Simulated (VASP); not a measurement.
# Na (Pm-3m) in VASP: single point with PBEsol

Aim: the single point of Na with PBEsol.

Program: VASP 6.6.1. These are calculated values, not measurements. Logs are shortened: lines on timing, memory, paths and dates and some standing lists are left out, and cuts for length are marked.

### Step 1. The cell of the first run

It takes space group Pm-3m (No. 221, cubic). The conventional cell has a = 3.397 Å, b = 3.397 Å, c = 3.397 Å, α = 90.00°, β = 90.00°, γ = 90.00°. Na (site symmetry m-3m) has 6 Na at 3.40 Å within 4.5 Å.

### Step 2. Single point, PBEsol

INCAR reads:

```
SYSTEM = Na
ALGO = Normal
EDIFF = 1E-6
ENCUT = 520
GGA = PS
ISIF = 2
ISMEAR = 0
LASPH = .True.
LCHARG = .False.
LREAL = .False.
LWAVE = .False.
NBANDS = 10
NELM = 80
PREC = Accurate
SIGMA = 0.1
```

KPOINTS reads:

```
k-points
0
Gamma
  6 6 6
  0 0 0
```

POSCAR reads:

```
Na
1.0
    3.3971199083      0.0000000000      0.0000000000
    0.0000000000      3.3971199083      0.0000000000
    0.0000000000      0.0000000000      3.3971199083
Na
1
Direct
    0.0000000000      0.0000000000      0.0000000000
```

Potentials or basis: VASP PAW PBE potentials, release 64 (Na_pv).

Run with:

```
cat potpaw_PBE.64/Na_pv/POTCAR > POTCAR
mpirun -np 1 vasp_std > vasp.out
```

OUTCAR:

```text
SYSTEM = Na
   EDIFF = 1E-6
   ENCUT = 520
   GGA = PS
   ISIF = 2
   ISMEAR = 0
   LASPH = .True.
   LREAL = .False.
   NELM = 80
   PREC = Accurate

 ion  position               nearest neighbor table
   1  0.000  0.000  0.000-

  LATTYP: Found a simple cubic cell.
 ALAT       =     3.3971199083

  Lattice vectors:

 A1 = (   3.3971199083,   0.0000000000,   0.0000000000)
 A2 = (   0.0000000000,   3.3971199083,   0.0000000000)
 A3 = (   0.0000000000,   0.0000000000,   3.3971199083)

Analysis of symmetry for initial positions (statically):
=====================================================================
 Subroutine PRICEL returns:
 Original cell was already a primitive cell.

 Routine SETGRP: Setting up the symmetry group for a
 simple cubic supercell.

 Subroutine GETGRP returns: Found 48 space group operations
 (whereof 48 operations were pure point group operations)
 out of a pool of 48 trial point group operations.

The static configuration has the point symmetry O_h .

Analysis of symmetry for dynamics (positions and initial velocities):
=====================================================================
 Subroutine PRICEL returns:
 Original cell was already a primitive cell.

 Routine SETGRP: Setting up the symmetry group for a
 simple cubic supercell.

 Subroutine GETGRP returns: Found 48 space group operations
 (whereof 48 operations were pure point group operations)
 out of a pool of 48 trial point group operations.

The dynamic configuration has the point symmetry O_h .

 Subroutine INISYM returns: Found 48 space group operations
 (whereof 48 operations are pure point group operations),
 and found     1 'primitive' translations

----------------------------------------------------------------------------------------

                                     Primitive cell

  volume of cell :      39.2042

  direct lattice vectors                    reciprocal lattice vectors
     3.397119908  0.000000000  0.000000000     0.294367001  0.000000000  0.000000000
     0.000000000  3.397119908  0.000000000     0.000000000  0.294367001  0.000000000
     0.000000000  0.000000000  3.397119908     0.000000000  0.000000000  0.294367001

  length of vectors
     3.397119908  3.397119908  3.397119908     0.294367001  0.294367001  0.294367001

  position of ions in fractional coordinates (direct lattice)
     0.000000000  0.000000000  0.000000000

  ion indices of the primitive-cell ions
   primitive index   ion index
                 1           1

----------------------------------------------------------------------------------------

 KPOINTS: k-points

Automatic generation of k-mesh.
 Grid dimensions read from file:
 generate k-points for:    6    6    6

 Generating k-lattice:

  Cartesian coordinates                     Fractional coordinates (reciprocal lattice)
     0.049061167  0.000000000  0.000000000     0.166666667  0.000000000  0.000000000
     0.000000000  0.049061167  0.000000000     0.000000000  0.166666667  0.000000000
     0.000000000  0.000000000  0.049061167     0.000000000  0.000000000  0.166666667

  Length of vectors
     0.049061167  0.049061167  0.049061167

  Shift w.r.t. Gamma in fractional coordinates (k-lattice)
     0.000000000  0.000000000  0.000000000

 Subroutine IBZKPT returns following result:
 ===========================================

 Found     20 irreducible k-points:

 Following reciprocal coordinates:
            Coordinates               Weight
  0.000000  0.000000  0.000000      1.000000
  0.166667  0.000000  0.000000      6.000000
  0.333333  0.000000  0.000000      6.000000
  0.500000  0.000000  0.000000      3.000000
  0.166667  0.166667  0.000000     12.000000
  0.333333  0.166667  0.000000     24.000000
[... 12 lines left out ...]
  0.500000  0.500000  0.333333      6.000000
  0.500000  0.500000  0.500000      1.000000
   k-points           NKPTS =     20   k-points in BZ     NKDIM =     20   number of bands    NBANDS=     10
   number of dos      NEDOS =    301   number of ions     NIONS =      1
   total plane-waves  NPLWV =  21952
   dimension x,y,z NGX =    28 NGY =   28 NGZ =   28
   dimension x,y,z NGXF=    56 NGYF=   56 NGZF=   56
   ions per type =               1
   NGX,Y,Z   is equivalent  to a cutoff of  13.70, 13.70, 13.70 a.u.
   NGXF,Y,Z  is equivalent  to a cutoff of  27.40, 27.40, 27.40 a.u.
 SYSTEM =  Na
   PREC   = accura    normal or accurate (medium, high low for compatibility)
   ISTART =      0    job   : 0-new  1-cont  2-samecut
   ICHARG =      2    charge: 1-file 2-atom 10-const
   ISPIN  =      1    spin polarized calculation?
   LNONCOLLINEAR =      F non collinear calculations
   LSORBIT =      F    spin-orbit coupling
   LASPH  =      T    aspherical Exc in radial PAW
   ENCUT  =  520.0 eV  38.22 Ry    6.18 a.u.   6.32  6.32  6.32*2*pi/ulx,y,z
   NELM   =     80;   NELMIN=  2; NELMDL= -5     # of ELM steps
   EDIFF  = 0.1E-05   stopping-criterion for ELM
   LREAL  =      F    real-space projection
   EDIFFG = 0.1E-04   stopping-criterion for IOM
   NSW    =      0    number of steps for IOM
   IBRION =     -1    ionic relax: 0-MD 1-quasi-New 2-CG
   NFREE  =      0    steps in history (QN), initial steepest desc. (CG)
   ISIF   =      2    stress and relaxation
   ISYM   =      2    0-nonsym 1-usesym 2-fastsym
   POTIM  = 0.5000    time-step for ionic-motion
   TEBEG  =    0.0;   TEEND  =   0.0 temperature during run
   PSTRESS=    0.0 pullay stress
   NELECT =       7.0000    total number of electrons
   NUPDOWN=      -1.0000    fix difference up-down
   EMIN   =  10.00;   EMAX   =-10.00  energy-range for DOS
   EFERMI =   0.00;   METHOD = LEGACY
   ISMEAR =     0;   SIGMA  =   0.10  broadening in eV -4-tet -1-fermi 0-gaus
   EFERMI_NEDOS =   21; number of points for ismear=-14 and -15
   IALGO  =     38    algorithm
   IMIX   =      4    mixing-type and parameters
     AMIX     =   0.40;   BMIX     =  1.00
     AMIX_MAG =   1.60;   BMIX_MAG =  1.00
  volume/ion in A,a.u.               =      39.20       264.56
  Fermi-wavevector in a.u.,A,eV,Ry     =   0.921856  1.742056 11.562494  0.849819
  Thomas-Fermi vector in A             =   2.047319
   LORBIT       =      0    0 simple, 1 ext, 2 COOP (PROOUT), +10 PAW based schemes
   GGA     = PS    functional components
   LHFCALC =     F    Hartree Fock is set to
   AEXX    =    0.0000 exact exchange contribution
   IVDW    =     0    specifies the selected vdW correction
   LEPSILON=     F    determine dielectric tensor
   LRPA    =     F    only Hartree local field effects (RPA)
 non-spin polarized calculation
 Gauss-broadening in eV      SIGMA  =   0.10
  energy-cutoff  :      520.00
  volume of cell :       39.20
 maximum number of plane-waves:      1068
 NGX is ok and might be reduce to    28
   NGX = 13   NGY = 13   NGZ = 13

 number of electron       7.0000013 magnetization

 Free energy of the ion-electron system (eV)
  ---------------------------------------------------
  ext. energy  EPLUGINS =         0.00000000
  ---------------------------------------------------
  free energy    TOTEN  =        -1.26245557 eV

  energy without entropy =       -1.25544591  energy(sigma->0) =       -1.25895074

 E-fermi :   0.2709     XC(G=0):  -6.3505

 val. band max:        0.2702737597   @ k =   0.3333   0.3333   0.1667
 cond. band min:       0.3632217970   @ k =   0.5000   0.0000   0.0000
 fundamental gap:      0.0929480372
 Fermi energy:         0.2708883732

 k-point     1 :       0.0000    0.0000    0.0000
  band No.  band energies     occupation
      1     -24.8351      2.00000
      2     -24.8351      2.00000
      3     -24.8351      2.00000
      4      -3.0030      2.00000
      5       8.4255      0.00000
      6       8.4255      0.00000
      7       9.7360      0.00000
      8       9.7360      0.00000
      9       9.7360      0.00000
     10      12.6559      0.00000

 k-point     2 :       0.1667    0.0000    0.0000
  band No.  band energies     occupation
      1     -24.8475      2.00000
      2     -24.8340      2.00000
      3     -24.8340      2.00000
      4      -2.6300      2.00000
      5       5.7153      0.00000
      6       8.7653      0.00000
      7      10.0371      0.00000
      8      10.0371      0.00000
      9      11.2064      0.00000
     10      14.7859      0.00000

 k-point     3 :       0.3333    0.0000    0.0000
  band No.  band energies     occupation
      1     -24.8722      2.00000
      2     -24.8320      2.00000
      3     -24.8320      2.00000
      4      -1.5257      2.00000
      5       2.7220      0.00000
      6       9.7397      0.00000
      7      10.9362      0.00000
      8      10.9362      0.00000
      9      12.4038      0.00000
     10      14.6100      0.00000

 k-point     4 :       0.5000    0.0000    0.0000
  band No.  band energies     occupation
      1     -24.8844      2.00000
      2     -24.8309      2.00000
      3     -24.8309      2.00000
      4       0.1893      1.75168
      5       0.3632      0.19162
      6      10.7229      0.00000
      7      12.1234      0.00000
      8      12.1234      0.00000
      9      12.9070      0.00000
     10      12.9180      0.00000
[... 170 lines left out ...]
 k-point    18 :       0.5000    0.3333    0.3333
  band No.  band energies     occupation
      1     -24.8754      2.00000
      2     -24.8628      2.00000
      3     -24.8621      2.00000
      4       2.8924      0.00000
      5       3.1997      0.00000
      6       6.7411      0.00000
      7       6.7429      0.00000
      8       7.3033      0.00000
      9       8.2915      0.00000
     10      11.3249      0.00000

 k-point    19 :       0.5000    0.5000    0.3333
  band No.  band energies     occupation
      1     -24.8739      2.00000
      2     -24.8739      2.00000
      3     -24.8611      2.00000
      4       4.4444      0.00000
      5       4.4444      0.00000
      6       4.7453      0.00000
      7       5.4582      0.00000
      8       8.4100      0.00000
      9       8.4100      0.00000
     10       9.2634      0.00000

 k-point    20 :       0.5000    0.5000    0.5000
  band No.  band energies     occupation
      1     -24.8725      2.00000
      2     -24.8725      2.00000
      3     -24.8725      2.00000
      4       6.0232      0.00000
      5       6.0232      0.00000
      6       6.0232      0.00000
      7       6.1517      0.00000
      8       6.1517      0.00000
      9       6.1517      0.00000
     10       7.2636      0.00000

------------------------ aborting loop because EDIFF is reached ----------------------------------------

  FORCE on cell =-STRESS in cart. coord.  units (eV):
  Direction    XX          YY          ZZ          XY          YZ          ZX
  --------------------------------------------------------------------------------------
  -------------------------------------------------------------------------------------
  Total       -0.0108741     -0.0108741     -0.0108741      0.0000000      0.0000000     -0.0000000
  in kB       -0.4443952     -0.4443952     -0.4443952      0.0000000      0.0000000     -0.0000000
  external PRESSURE =      -0.4443952 kB  Pullay stress =       0.0000000 kB

 VOLUME and BASIS-vectors are now :
 -----------------------------------------------------------------------------
  energy-cutoff  :      520.00
  volume of cell :       39.20
      direct lattice vectors                 reciprocal lattice vectors
     3.397119908  0.000000000  0.000000000     0.294367001  0.000000000  0.000000000
     0.000000000  3.397119908  0.000000000     0.000000000  0.294367001  0.000000000
     0.000000000  0.000000000  3.397119908     0.000000000  0.000000000  0.294367001

 POSITION                                       TOTAL-FORCE (eV/Angst)
 -----------------------------------------------------------------------------------
      0.00000      0.00000      0.00000         0.000000      0.000000      0.000000
 -----------------------------------------------------------------------------------
    total drift:                               -0.000000     -0.000000     -0.000000

  FREE ENERGIE OF THE ION-ELECTRON SYSTEM (eV)
  ---------------------------------------------------
  free  energy   TOTEN  =        -1.2624555690 eV

  energy  without entropy=       -1.2554459099  energy(sigma->0) =       -1.25895074
```

Run time: 2.7 s. Hardware: 1 thread of Intel Xeon 6975P-C (Granite Rapids), shared host; peak memory 0.14 GiB.

What came out:

| Quantity | Value |
| --- | --- |
| Free energy | -1.2625 eV |
| Pressure | 0.0 GPa |

Levels at points of the mesh, in eV from the Fermi level:
| k point | band 1 | band 2 | band 3 | band 4 | band 5 | band 6 | band 7 |
| --- | --- | --- | --- | --- | --- | --- | --- |
| (0.00, 0.00, 0.00) | -25.11 | -25.11 | -25.11 | -3.27 | 8.15 | 8.15 | 9.47 |
| (0.50, 0.00, 0.00) | -25.16 | -25.10 | -25.10 | -0.08 | 0.09 | 10.45 | 11.85 |
| (0.50, 0.50, 0.00) | -25.15 | -25.15 | -25.10 | 2.87 | 2.87 | 3.07 | 3.94 |
| (0.50, 0.50, 0.50) | -25.14 | -25.14 | -25.14 | 5.75 | 5.75 | 5.75 | 5.88 |

Caveat: the PAW data sets were made with another functional, which shifts forces and pressure a little.
